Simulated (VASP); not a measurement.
# Ca5Mg (P-6m2) in VASP: a series of runs

Runs on Ca5Mg. Level: PBEsol. Tasks: single point.

All numbers are computed with VASP 6.6.1; they aren't measurements. Logs are shortened: lines on timing, memory, paths and dates and some standing lists are left out, and cuts for length are marked.

### 1 The cell of the first run

It takes space group P-6m2 (No. 187, hexagonal). The conventional cell has a = 4.093 Å, b = 4.093 Å, c = 18.310 Å, α = 90.00°, β = 90.00°, γ = 120.00°. Ca (site symmetry 3m) has 3 Mg at 3.42 Å and 9 Ca at 4.07 to 4.09 Å within 4.5 Å. Within 5.3 Å of Ca (site symmetry 3m) lie 12 Ca at 4.07 to 4.11 Å. Ca (site symmetry -6m2) has 12 Ca at 4.09 to 4.11 Å within 5.4 Å. Within 4.5 Å of Mg (site symmetry -6m2) lie 6 Ca at 3.42 Å and 6 Mg at 4.09 Å.

### 2 Single point, PBEsol (strained)

INCAR reads:

```
SYSTEM = Ca5Mg
ALGO     = Fast           ! electronic algorithm
EDIFF    = 1E-6           ! SCF threshold, eV
ENCUT    = 520            ! plane-wave cutoff, eV
GGA      = PS             ! functional
ISIF     = 2              ! what is computed and relaxed
ISMEAR   = 0              ! smearing method
LASPH    = .True.         ! aspherical terms in the spheres
LCHARG   = .False.        ! write CHGCAR
LREAL    = .False.        ! projectors in reciprocal space
LWAVE    = .False.        ! write WAVECAR
NBANDS   = 35             ! bands
NELM     = 100            ! most SCF steps
PREC     = Accurate       ! precision mode
SIGMA    = 0.1            ! smearing width, eV
```

KPOINTS reads:

```
k-points
0
Gamma
  12 12 2
  0 0 0
```

POSCAR reads:

```
Ca5Mg
1.0
    4.0932653797      0.0000000000      0.0000000000
   -2.0466326899      3.5448718033      0.0000000000
    0.0000000000      0.0000000000     18.3095133861
Ca Mg
5 1
Direct
    0.6666666700      0.3333333300      0.8651249946
    0.0000000000      0.0000000000      0.6838416312
    0.6666666700      0.3333333300      0.5000000000
    0.0000000000      0.0000000000      0.3161583688
    0.6666666700      0.3333333300      0.1348750054
    0.0000000000      0.0000000000      0.0000000000
```

Potentials or basis: VASP PAW PBE potentials, release 64 (Ca_sv, Mg).

On the command line:

```console
$ cat potpaw_PBE.64/Ca_sv/POTCAR potpaw_PBE.64/Mg/POTCAR > POTCAR
$ mpirun -np 1 vasp_std > vasp.out
```

OUTCAR:

```text
SYSTEM = Ca5Mg
   EDIFF = 1E-6
   ENCUT = 520
   GGA = PS
   ISIF = 2
   ISMEAR = 0
   LASPH = .True.
   LREAL = .False.
   NELM = 100
   PREC = Accurate

 ion  position               nearest neighbor table
   1  0.667  0.333  0.865-
   2  0.000  0.000  0.684-
   3  0.667  0.333  0.500-
   4  0.000  0.000  0.316-
   5  0.667  0.333  0.135-
   6  0.000  0.000  0.000-

  LATTYP: Found a hexagonal cell.
 ALAT       =     4.0932653797
 C/A-ratio  =     4.4730824141

  Lattice vectors:

 A1 = (   4.0932653797,   0.0000000000,   0.0000000000)
 A2 = (  -2.0466326899,   3.5448718033,   0.0000000000)
 A3 = (   0.0000000000,   0.0000000000,  18.3095133861)

Analysis of symmetry for initial positions (statically):
=====================================================================
 Subroutine PRICEL returns:
 Original cell was already a primitive cell.

 Routine SETGRP: Setting up the symmetry group for a
 hexagonal supercell.

 Subroutine GETGRP returns: Found 12 space group operations
 (whereof 12 operations were pure point group operations)
 out of a pool of 24 trial point group operations.

The static configuration has the point symmetry D_3h.

Analysis of symmetry for dynamics (positions and initial velocities):
=====================================================================
 Subroutine PRICEL returns:
 Original cell was already a primitive cell.

 Routine SETGRP: Setting up the symmetry group for a
 hexagonal supercell.

 Subroutine GETGRP returns: Found 12 space group operations
 (whereof 12 operations were pure point group operations)
 out of a pool of 24 trial point group operations.

The dynamic configuration has the point symmetry D_3h.

 Subroutine INISYM returns: Found 12 space group operations
 (whereof 12 operations are pure point group operations),
 and found     1 'primitive' translations

----------------------------------------------------------------------------------------

                                     Primitive cell

  volume of cell :     265.6729

  direct lattice vectors                    reciprocal lattice vectors
     4.093265380  0.000000000  0.000000000     0.244303730  0.141048824  0.000000000
[... 88 lines left out ...]
   ISPIN  =      1    spin polarized calculation?
   LNONCOLLINEAR =      F non collinear calculations
   LSORBIT =      F    spin-orbit coupling
   LASPH  =      T    aspherical Exc in radial PAW
   ENCUT  =  520.0 eV  38.22 Ry    6.18 a.u.   7.61  7.61 34.04*2*pi/ulx,y,z
   NELM   =    100;   NELMIN=  2; NELMDL= -5     # of ELM steps
   EDIFF  = 0.1E-05   stopping-criterion for ELM
   LREAL  =      F    real-space projection
   EDIFFG = 0.1E-04   stopping-criterion for IOM
   NSW    =      0    number of steps for IOM
   IBRION =     -1    ionic relax: 0-MD 1-quasi-New 2-CG
   NFREE  =      0    steps in history (QN), initial steepest desc. (CG)
   ISIF   =      2    stress and relaxation
   ISYM   =      2    0-nonsym 1-usesym 2-fastsym
   POTIM  = 0.5000    time-step for ionic-motion
   TEBEG  =    0.0;   TEEND  =   0.0 temperature during run
   PSTRESS=    0.0 pullay stress
   NELECT =      52.0000    total number of electrons
   NUPDOWN=      -1.0000    fix difference up-down
   EMIN   =  10.00;   EMAX   =-10.00  energy-range for DOS
   EFERMI =   0.00;   METHOD = LEGACY
   ISMEAR =     0;   SIGMA  =   0.10  broadening in eV -4-tet -1-fermi 0-gaus
   EFERMI_NEDOS =   21; number of points for ismear=-14 and -15
   IALGO  =     68    algorithm
   IMIX   =      4    mixing-type and parameters
     AMIX     =   0.40;   BMIX     =  1.00
     AMIX_MAG =   1.60;   BMIX_MAG =  1.00
  volume/ion in A,a.u.               =      44.28       298.81
  Fermi-wavevector in a.u.,A,eV,Ry     =   0.950518  1.796218 12.292644  0.903484
  Thomas-Fermi vector in A             =   2.078902
   LORBIT       =      0    0 simple, 1 ext, 2 COOP (PROOUT), +10 PAW based schemes
   GGA     = PS    functional components
   LHFCALC =     F    Hartree Fock is set to
   AEXX    =    0.0000 exact exchange contribution
   IVDW    =     0    specifies the selected vdW correction
   LEPSILON=     F    determine dielectric tensor
   LRPA    =     F    only Hartree local field effects (RPA)
 non-spin polarized calculation
 RMM-DIIS sequential band-by-band and
 Gauss-broadening in eV      SIGMA  =   0.10
  energy-cutoff  :      520.00
  volume of cell :      265.67
 maximum number of plane-waves:      7215
   NGX = 15   NGY = 15   NGZ = 69

 number of electron      51.9999989 magnetization

 Free energy of the ion-electron system (eV)
  ---------------------------------------------------
  ext. energy  EPLUGINS =         0.00000000
  ---------------------------------------------------
  free energy    TOTEN  =       -11.88102591 eV

  energy without entropy =      -11.83981299  energy(sigma->0) =      -11.86041945

 E-fermi :   1.4758     XC(G=0):  -7.4865

 val. band max:        1.4676574102   @ k =   0.4167   0.1667   0.5000
 cond. band min:       1.4758631866   @ k =   0.4167   0.0833   0.0000
 fundamental gap:      0.0082057764
 Fermi energy:         1.4758277790

 k-point     1 :       0.0000    0.0000    0.0000
  band No.  band energies     occupation
      1     -40.7464      2.00000
      2     -40.7352      2.00000
      3     -40.7347      2.00000
      4     -40.4626      2.00000
      5     -40.4625      2.00000
      6     -21.8169      2.00000
[... 901 lines left out ...]
     34       3.0416      0.00000
     35       3.1008      0.00000

 [... further k-points ...]
[... 5 lines left out ...]
  --------------------------------------------------------------------------------------
  -------------------------------------------------------------------------------------
  Total       -3.8166871     -3.8166871     -2.5022079      0.0000000      0.0000000      0.0000000
  in kB      -23.0170626    -23.0170626    -15.0899128      0.0000000      0.0000000      0.0000000
  external PRESSURE =     -20.3746793 kB  Pullay stress =       0.0000000 kB

 VOLUME and BASIS-vectors are now :
 -----------------------------------------------------------------------------
  energy-cutoff  :      520.00
  volume of cell :      265.67
      direct lattice vectors                 reciprocal lattice vectors
     4.093265380  0.000000000  0.000000000     0.244303730  0.141048824  0.000000000
    -2.046632690  3.544871803  0.000000000     0.000000000  0.282097649  0.000000000
     0.000000000  0.000000000 18.309513386     0.000000000  0.000000000  0.054616416

 POSITION                                       TOTAL-FORCE (eV/Angst)
 -----------------------------------------------------------------------------------
      2.04663      1.18162     15.84002        -0.000000      0.000000     -0.219250
      0.00000      0.00000     12.52081         0.000000     -0.000000     -0.051124
      2.04663      1.18162      9.15476        -0.000000     -0.000000     -0.000000
      0.00000      0.00000      5.78871         0.000000     -0.000000      0.051124
      2.04663      1.18162      2.46950         0.000000     -0.000000      0.219250
      0.00000      0.00000      0.00000         0.000000     -0.000000     -0.000000
 -----------------------------------------------------------------------------------
    total drift:                               -0.000057      0.000033      0.000000

  FREE ENERGIE OF THE ION-ELECTRON SYSTEM (eV)
  ---------------------------------------------------
  free  energy   TOTEN  =       -11.8810259096 eV

  energy  without entropy=      -11.8398129939  energy(sigma->0) =      -11.86041945
```

OSZICAR:

```text
N       E                     dE             d eps       ncg     rms          rms(c)
DAV:   1     0.495346700029E+03    0.49535E+03   -0.24873E+04  2764   0.130E+03
DAV:   2     0.211564049987E+02   -0.47419E+03   -0.46789E+03  2770   0.400E+02
DAV:   3    -0.783133481077E+01   -0.28988E+02   -0.28435E+02  4298   0.705E+01
[... 13 lines left out ...]
RMM:  17    -0.118810194271E+02   -0.42192E-05   -0.45357E-05  3673   0.146E-02    0.254E-03
RMM:  18    -0.118810231078E+02   -0.36807E-05   -0.28870E-05  3216   0.111E-02    0.456E-04
RMM:  19    -0.118810241807E+02   -0.10728E-05   -0.15232E-05  2909   0.833E-03    0.196E-03
RMM:  20    -0.118810253832E+02   -0.12026E-05   -0.98215E-06  2744   0.664E-03    0.101E-03
RMM:  21    -0.118810259096E+02   -0.52637E-06   -0.60275E-06  2578   0.544E-03
   1 F= -.11881026E+02 E0= -.11860419E+02  d E =-.412129E-01
```

Wall time 7 min (1 thread of Intel Xeon 6975P-C (Granite Rapids), shared host); peak memory 0.53 GiB.

Results:

```yaml
Free_energy: -11.8810 eV
Pressure: -2.0 GPa
Largest_force: 0.219 eV/Å
Band_gap_on_the_k_mesh: zero (bands 26 and 27 overlap by 0.28 eV)
```

Forces on the atoms (eV/Å):
```
Ca   0.000  0.000 -0.219
Ca   0.000  0.000 -0.051
Ca   0.000  0.000  0.000
Ca   0.000  0.000  0.051
Ca   0.000  0.000  0.219
Mg   0.000  0.000  0.000
```

Stress tensor (GPa, compression positive):
```
-2.30  0.00  0.00
 0.00 -2.30  0.00
 0.00  0.00 -1.51
```

Caveat: the cell differs from its parent crystal (strained); the PAW data sets were made with another functional, which shifts forces and pressure a little.

[end of part 1 of 2]
